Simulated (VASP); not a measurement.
Energy against volume of HgSe (zinc blende). Computed with AM05 GGA, VASP's PBE PAW potentials (set 64) (plane waves; VASP).

| V (Å³/atom) | E (eV/atom) |
|---|---|
| 27.560 | -2.13329 |
| 28.440 | -2.14725 |
| 29.320 | -2.15163 |
| 30.199 | -2.14806 |
| 31.079 | -2.13786 |

Question: Fit a third-order Birch-Murnaghan equation of state.

Answer: 
```yaml
volume_per_atom: 29.34 Å³/atom
bulk_modulus: 48.0 GPa
pressure_derivative_of_the_bulk_modulus: 5.14
lattice_constant_a: 616.8 pm
```

Measured: bulk modulus 50.0 GPa (computed value off by -3.9 %), as given by Cormac Toher et al., Physical Review Materials (2017), arXiv:1611.05714; a 6.085 Å at 293 K (computed value off by +1.4 %), as given by Cardona et al., (2009), arXiv:0908.2634. The calculation is for a static lattice, while the measured bulk modulus, a hold thermal and zero-point effects, which are part of the difference.

The compound is HgSe in the zinc blende structure. It was relaxed first.
